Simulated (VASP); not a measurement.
# Band gap of BiPbIO2 at several levels of theory, part 3 of 3

How does the band gap of BiPbIO2 depend on the functional? The starting structure is a computed structure from the Materials Project. The atoms were first relaxed with LDA in that cell, in a run that isn't shown, and the relaxed structure is the one below. Meshes and data sets differ where the inputs say so.

VASP 6.6.1.

Results so far: LDA 1.556 eV; PBE 1.711 eV; r2SCAN 2.084 eV; TB-mBJ 2.474 eV; LDA + spin-orbit coupling 1.203 eV; r2SCAN + spin-orbit coupling 1.696 eV.

### 8. Bands with TB-mBJ + spin-orbit coupling

Level of this step: TB-mBJ, spin-orbit coupling; plane waves and PAW (Bi_d, Pb_d, I, O) (VASP).

INCAR reads:

```
SYSTEM = BiPbIO2
PREC = Accurate
ENCUT = 460
EDIFF = 1E-06
NELM = 150
ISMEAR = 0
SIGMA = 0.03
LREAL = .FALSE.
ALGO = Normal
METAGGA = MBJ
LASPH = .TRUE.
LNONCOLLINEAR = .TRUE.
MAGMOM = 0 0 0 0 0 0 0 0 0 0 0 0 0 0 0
NBANDS = 60
GGA_COMPAT = .FALSE.
LSORBIT = .TRUE.
LORBIT = 11
LWAVE = .FALSE.
LCHARG = .FALSE.
KPAR = 16
```

POSCAR reads:

```
BiPbIO2
1.0
   -4.0734620000      0.0000000000      0.0000000000
    0.0000000000      4.0734620000      0.0000000000
    2.0367310000     -2.0367310000     -6.9416400000
Bi Pb I O
1 1 1 2
Direct
    0.6662482768      0.6662482768      0.3324965536
    0.3343499542      0.3343499542      0.6686999084
    0.0138218434      0.0138218434      0.0276436868
    0.2427904628      0.7427904628      0.4855809256
    0.7427904628      0.2427904628      0.4855809256
```

KPOINTS reads:

```
Automatic mesh
0
Gamma
6 6 6
0 0 0
```

KPOINTS_OPT reads:

```
Line mode
8
Line-mode
Reciprocal
  0.00000000   0.00000000   0.00000000 GAMMA
  0.50000000   0.50000000  -0.50000000 X

  0.50000000   0.50000000  -0.50000000 X
  0.54304405   0.45695595  -0.50000000 Y

  0.54304405   0.45695595  -0.50000000 Y
  0.54304405   0.00000000  -0.27152203 S

  0.54304405   0.00000000  -0.27152203 S
  0.00000000   0.00000000   0.00000000 GAMMA

  0.00000000   0.00000000   0.00000000 GAMMA
  0.00000000   0.00000000   0.50000000 Z

  0.00000000   0.00000000   0.50000000 Z
  0.45695595   0.00000000   0.27152203 S1

  0.45695595   0.00000000   0.27152203 S1
  0.50000000   0.00000000   0.00000000 N

  0.50000000   0.00000000   0.00000000 N
  0.50000000   0.50000000  -0.25000000 P

  0.50000000   0.50000000  -0.25000000 P
  0.45695595   0.45695595   0.04304405 Y1

  0.45695595   0.45695595   0.04304405 Y1
  0.00000000   0.00000000   0.50000000 Z

  0.50000000   0.50000000  -0.50000000 X
  0.50000000   0.50000000  -0.25000000 P
```

Potentials, in the order of the species: Bi_d, Pb_d, I and O (PBE family, release 64).

The run is started by

```sh
$ mpirun -np 16 vasp_ncl
```

Output:

```text
[... set-up lines as in an earlier step ...]
 entering main loop
       N       E                     dE             d eps       ncg     rms          rms(c)
DAV:   1     0.329049013051E+04    0.32905E+04   -0.20969E+04  5760   0.161E+03
DAV:   2     0.278773676960E+04   -0.50275E+03   -0.47824E+03  5992   0.463E+02
DAV:   3     0.269311094717E+04   -0.94626E+02   -0.90305E+02  7204   0.219E+02
DAV:   4     0.268594546581E+04   -0.71655E+01   -0.70175E+01  7252   0.627E+01
[...]
DAV:  41     0.269278658706E+04    0.27668E-04   -0.95027E-10  2964   0.315E-04    0.456E-05
DAV:  42     0.269278659630E+04    0.92395E-05   -0.39248E-10  2960   0.206E-04    0.775E-05
DAV:  43     0.269278659713E+04    0.83065E-06   -0.18054E-10  2952   0.160E-04
   1 F= 0.26927866E+04 E0= 0.26927866E+04  d E =-.412145E-16  mag=     0.0000     0.0000    -0.0000
 Start KPOINTS_OPT (optional k-point list driver)
k-point batch [1-48\88]
       N       E                     dE             ncg
DAV:   1     0.141388166529E+05   -0.24938E+05     5760
DAV:   2    -0.987858478891E+04   -0.24017E+05     5944
DAV:   3    -0.143938002948E+05   -0.45152E+04     6932
DAV:   4    -0.147411857759E+05   -0.34739E+03     7168
[...]
DAV:  10    -0.147620405110E+05   -0.23396E-04     5644
DAV:  11    -0.147620405137E+05   -0.26698E-05     4544
DAV:  12    -0.147620405141E+05   -0.40694E-06     3720
k-point batch [49-88\88]
       N       E                     dE             ncg
DAV:   1     0.163921882637E+05   -0.39986E+05     4800
DAV:   2    -0.349802680429E+04   -0.19890E+05     5056
DAV:   3    -0.710682524137E+04   -0.36088E+04     5796
DAV:   4    -0.737455068510E+04   -0.26773E+03     6096
[...]
DAV:  10    -0.738950403797E+04   -0.20420E-04     4676
DAV:  11    -0.738950404019E+04   -0.22151E-05     3688
DAV:  12    -0.738950404054E+04   -0.35244E-06     2880
```

The job ended after 6.4 min (16 MPI ranks of AMD EPYC 7R43, shared host; peak memory 15 GiB).

Parts of OUTCAR (step 8):

```text
  Total     -125.2022382   -125.2022382   -123.9236572      0.0000000      0.0000000      0.0000000
  in kB    -1741.5391803  -1741.5391803  -1723.7543629      0.0000000      0.0000000      0.0000000
  external PRESSURE =   -1735.6109078 kB  Pullay stress =       0.0000000 kB

 POSITION                                       TOTAL-FORCE (eV/Angst)
 -----------------------------------------------------------------------------------
     -2.03673      2.03673     -2.30807         0.000000     -0.000000      1.202516
      0.00000      0.00000     -4.64187        -0.000000      0.000000     -1.814603
     -0.00000      0.00000     -0.19189        -0.000000      0.000000      0.349722
     -0.00000      2.03673     -3.37073        -0.000000      0.000000      0.131182
     -2.03673      0.00000     -3.37073        -0.000000      0.000000      0.131182
 -----------------------------------------------------------------------------------
    total drift:                                0.000030     -0.000030     -1.678208

  FREE ENERGIE OF THE ION-ELECTRON SYSTEM (eV)
  ---------------------------------------------------
  free  energy   TOTEN  =      2692.7865971344 eV

  energy  without entropy=     2692.7865971344  energy(sigma->0) =     2692.78659713

 magnetization (x)
# of ion       s       p       d       tot
------------------------------------------
    1       -0.000   0.000   0.000  -0.000
    2        0.000   0.000   0.000   0.000
    3        0.000   0.000  -0.000   0.000
    4        0.000   0.000   0.000   0.000
    5       -0.000   0.000   0.000   0.000
--------------------------------------------------
tot          0.000   0.000   0.000   0.000

 magnetization (y)
# of ion       s       p       d       tot
------------------------------------------
    1        0.000   0.000   0.000   0.000
    2       -0.000   0.000   0.000  -0.000
    3        0.000   0.000   0.000   0.000
    4       -0.000   0.000   0.000  -0.000
    5        0.000   0.000   0.000   0.000
--------------------------------------------------
tot         -0.000   0.000   0.000  -0.000

 magnetization (z)
# of ion       s       p       d       tot
------------------------------------------
    1       -0.000   0.000   0.000  -0.000
    2       -0.000   0.000   0.000  -0.000
    3        0.000   0.000   0.000   0.000
    4        0.000   0.000   0.000   0.000
    5        0.000   0.000   0.000   0.000
--------------------------------------------------
tot         -0.000   0.000   0.000   0.000

[... 2 parts as in an earlier step ...]

[... 1 further part left out ...]
[key lines of the parts left out:]
E-fermi :   5.1893
```

TB-mBJ + spin-orbit coupling gives a least gap of 2.128 eV, and a least direct gap of 2.205 eV. The least gap is -0.346 eV from that of TB-mBJ.

### 9. Bands with HSE06

HSE06 mixes in a quarter of exact exchange at short range, at far higher cost; in semiconductors this cures much of the gap error, while metals seldom gain. This run uses a 4×4×4 mesh. Its starting orbitals come from a semilocal run on the same mesh, not shown.

INCAR reads:

```
SYSTEM = BiPbIO2
PREC = Accurate
ENCUT = 460
EDIFF = 1E-06
NELM = 100
ISMEAR = 0
SIGMA = 0.03
LREAL = .FALSE.
ALGO = Normal
LHFCALC = .TRUE.
AEXX = 0.25
GGA = PE
HFSCREEN = 0.2
LASPH = .TRUE.
NBANDS = 30
PRECFOCK = Fast
LORBIT = 11
LWAVE = .FALSE.
LCHARG = .FALSE.
KPAR = 8
```

POSCAR is that of step 8.

KPOINTS reads:

```
Automatic mesh
0
Gamma
4 4 4
0 0 0
```

KPOINTS_OPT is that of step 8.

The run is started by

```sh
$ mpirun -np 16 vasp_std
```

Output:

```text
[banner, memory and clock lines left out]
running   16 mpi-ranks, on    1 nodes
[...]
[... a notice as in an earlier step ...]

 LDA part: xc-table for (Slater+PW92), standard interpolation
 found WAVECAR, reading the header
 POSCAR, INCAR and KPOINTS ok, starting setup
[...]
reading WAVECAR
 the WAVECAR file was read successfully
 initial charge from wavefunction
 entering main loop
       N       E                     dE             d eps       ncg     rms          rms(c)
DAV:   1    -0.302046862692E+02   -0.30205E+02   -0.24328E+00   874   0.178E+01    0.408E+00
DAV:   2    -0.301843263541E+02    0.20360E-01   -0.29596E-01   908   0.422E+00    0.297E+00
DAV:   3    -0.301778145526E+02    0.65118E-02   -0.94971E-02  1140   0.230E+00    0.185E+00
DAV:   4    -0.301749743139E+02    0.28402E-02   -0.52941E-03  1066   0.109E+00    0.102E+00
[...]
DAV:   8    -0.301739837446E+02    0.72673E-05   -0.40139E-05   884   0.446E-02    0.119E-01
DAV:   9    -0.301739784502E+02    0.52944E-05   -0.11635E-05  1074   0.350E-02    0.643E-02
DAV:  10    -0.301739791427E+02   -0.69251E-06   -0.42160E-06   858   0.142E-02
   1 F= -.30173979E+02 E0= -.30173979E+02  d E =-.508262E-16
 Start KPOINTS_OPT (optional k-point list driver)
k-point batch [1-13\88]
       N       E                     dE             ncg
DAV:   1     0.278953688514E+04   -0.11866E+05      780
DAV:   2    -0.402077392730E+04   -0.68103E+04      828
DAV:   3    -0.501830339983E+04   -0.99753E+03      942
DAV:   4    -0.510069351813E+04   -0.82390E+02      918
[...]
DAV:   8    -0.510439415302E+04   -0.77258E-04     1016
DAV:   9    -0.510439415428E+04   -0.12584E-05      566
DAV:  10    -0.510439415446E+04   -0.18152E-06      570
[...]
k-point batch [79-88\88]
       N       E                     dE             ncg
DAV:   1     0.451250989334E+04   -0.11320E+05      600
DAV:   2    -0.729771416302E+03   -0.52423E+04      642
DAV:   3    -0.147756214253E+04   -0.74779E+03      752
DAV:   4    -0.153746374507E+04   -0.59902E+02      714
[...]
DAV:   8    -0.154008588502E+04   -0.49461E-04      826
DAV:   9    -0.154008588602E+04   -0.10035E-05      440
DAV:  10    -0.154008588615E+04   -0.12424E-06      432
```

Run time: 25 min. Hardware: 16 MPI ranks; peak memory 6.4 GiB; 6.7 h of CPU time.

Parts of OUTCAR (step 9):

```text
 POSITION                                       TOTAL-FORCE (eV/Angst)
 -----------------------------------------------------------------------------------
     -2.03673      2.03673     -2.30807        -0.000000      0.000000     -0.088485
      0.00000      0.00000     -4.64187         0.000000     -0.000000     -0.151055
     -0.00000      0.00000     -0.19189         0.000000     -0.000000      0.061430
     -0.00000      2.03673     -3.37073         0.000000     -0.000000      0.089055
     -2.03673      0.00000     -3.37073         0.000000     -0.000000      0.089055
 -----------------------------------------------------------------------------------
    total drift:                               -0.000021     -0.000013     -0.002821

  FREE ENERGIE OF THE ION-ELECTRON SYSTEM (eV)
  ---------------------------------------------------
  free  energy   TOTEN  =       -30.1739791427 eV

  energy  without entropy=      -30.1739791427  energy(sigma->0) =      -30.17397914

[... 1 part as in an earlier step ...]

[... 2 further parts left out ...]
[key lines of the parts left out:]
E-fermi :   4.2362
```

HSE06 gives a least gap of 2.530 eV, and a least direct gap of 3.005 eV. The least gap is +0.974 eV from that of LDA, on another mesh, which alone can move a gap by some hundredths of an eV.

### 10. All runs side by side

| level | gap (eV) | least direct gap (eV) | mesh | core minutes |
| --- | --- | --- | --- | --- |
| LDA | 1.556 | 1.984 | 6×6×6 | 6.4 |
| PBE | 1.711 | 2.126 | 6×6×6 | 10.7 |
| r2SCAN | 2.084 | 2.482 | 6×6×6 | 33.9 |
| TB-mBJ | 2.474 | 2.81 | 6×6×6 | 27.5 |
| LDA + spin-orbit coupling | 1.203 | 1.354 | 6×6×6 | 36.8 |
| r2SCAN + spin-orbit coupling | 1.696 | 1.813 | 6×6×6 | 161.0 |
| TB-mBJ + spin-orbit coupling | 2.128 | 2.205 | 6×6×6 | 103.0 |
| HSE06 | 2.53 | 3.005 | 4×4×4 | 407.0 |

Core minutes are wall time times ranks of the run shown, on a shared host.

### 11. Summary of results

| Property | Result |
| --- | --- |
| gap, LDA | 1.556 eV |
| gap, PBE | 1.711 eV |
| gap, r2SCAN | 2.084 eV |
| gap, TB-mBJ | 2.474 eV |
| gap, LDA + spin-orbit coupling | 1.203 eV |
| gap, r2SCAN + spin-orbit coupling | 1.696 eV |
| gap, TB-mBJ + spin-orbit coupling | 2.128 eV |
| gap, HSE06 | 2.530 eV |

What this shows: Without spin-orbit coupling the gap of BiPbIO2 runs from 1.556 eV (LDA) to 2.530 eV (HSE06). HSE06 gives +0.82 eV from PBE, on another mesh, which alone can move a gap by some hundredths of an eV. TB-mBJ lies -0.06 eV from HSE06, on another mesh, which alone can move a gap by some hundredths of an eV. Spin-orbit coupling changes the LDA gap by -0.354 eV. Spin-orbit coupling changes the r2SCAN gap by -0.388 eV. Spin-orbit coupling changes the TB-mBJ gap by -0.346 eV. These are gaps between Kohn-Sham or generalised Kohn-Sham levels of a static lattice, without excitons or temperature. Further runs on this material are not shown.

[Lines on the potential files, build, host, timing and source positions are cut from VASP's logs without a mark.]

[Logs are printed without paths, hosts, clocks, repeated set-up lines and the standing remarks that a program may print on its own settings, such as how far it seeks lower states.]

[Hosts, paths, dates, database ids (printed as entryN), source tags and the programs' standing remarks are cut or masked in the printed files.]
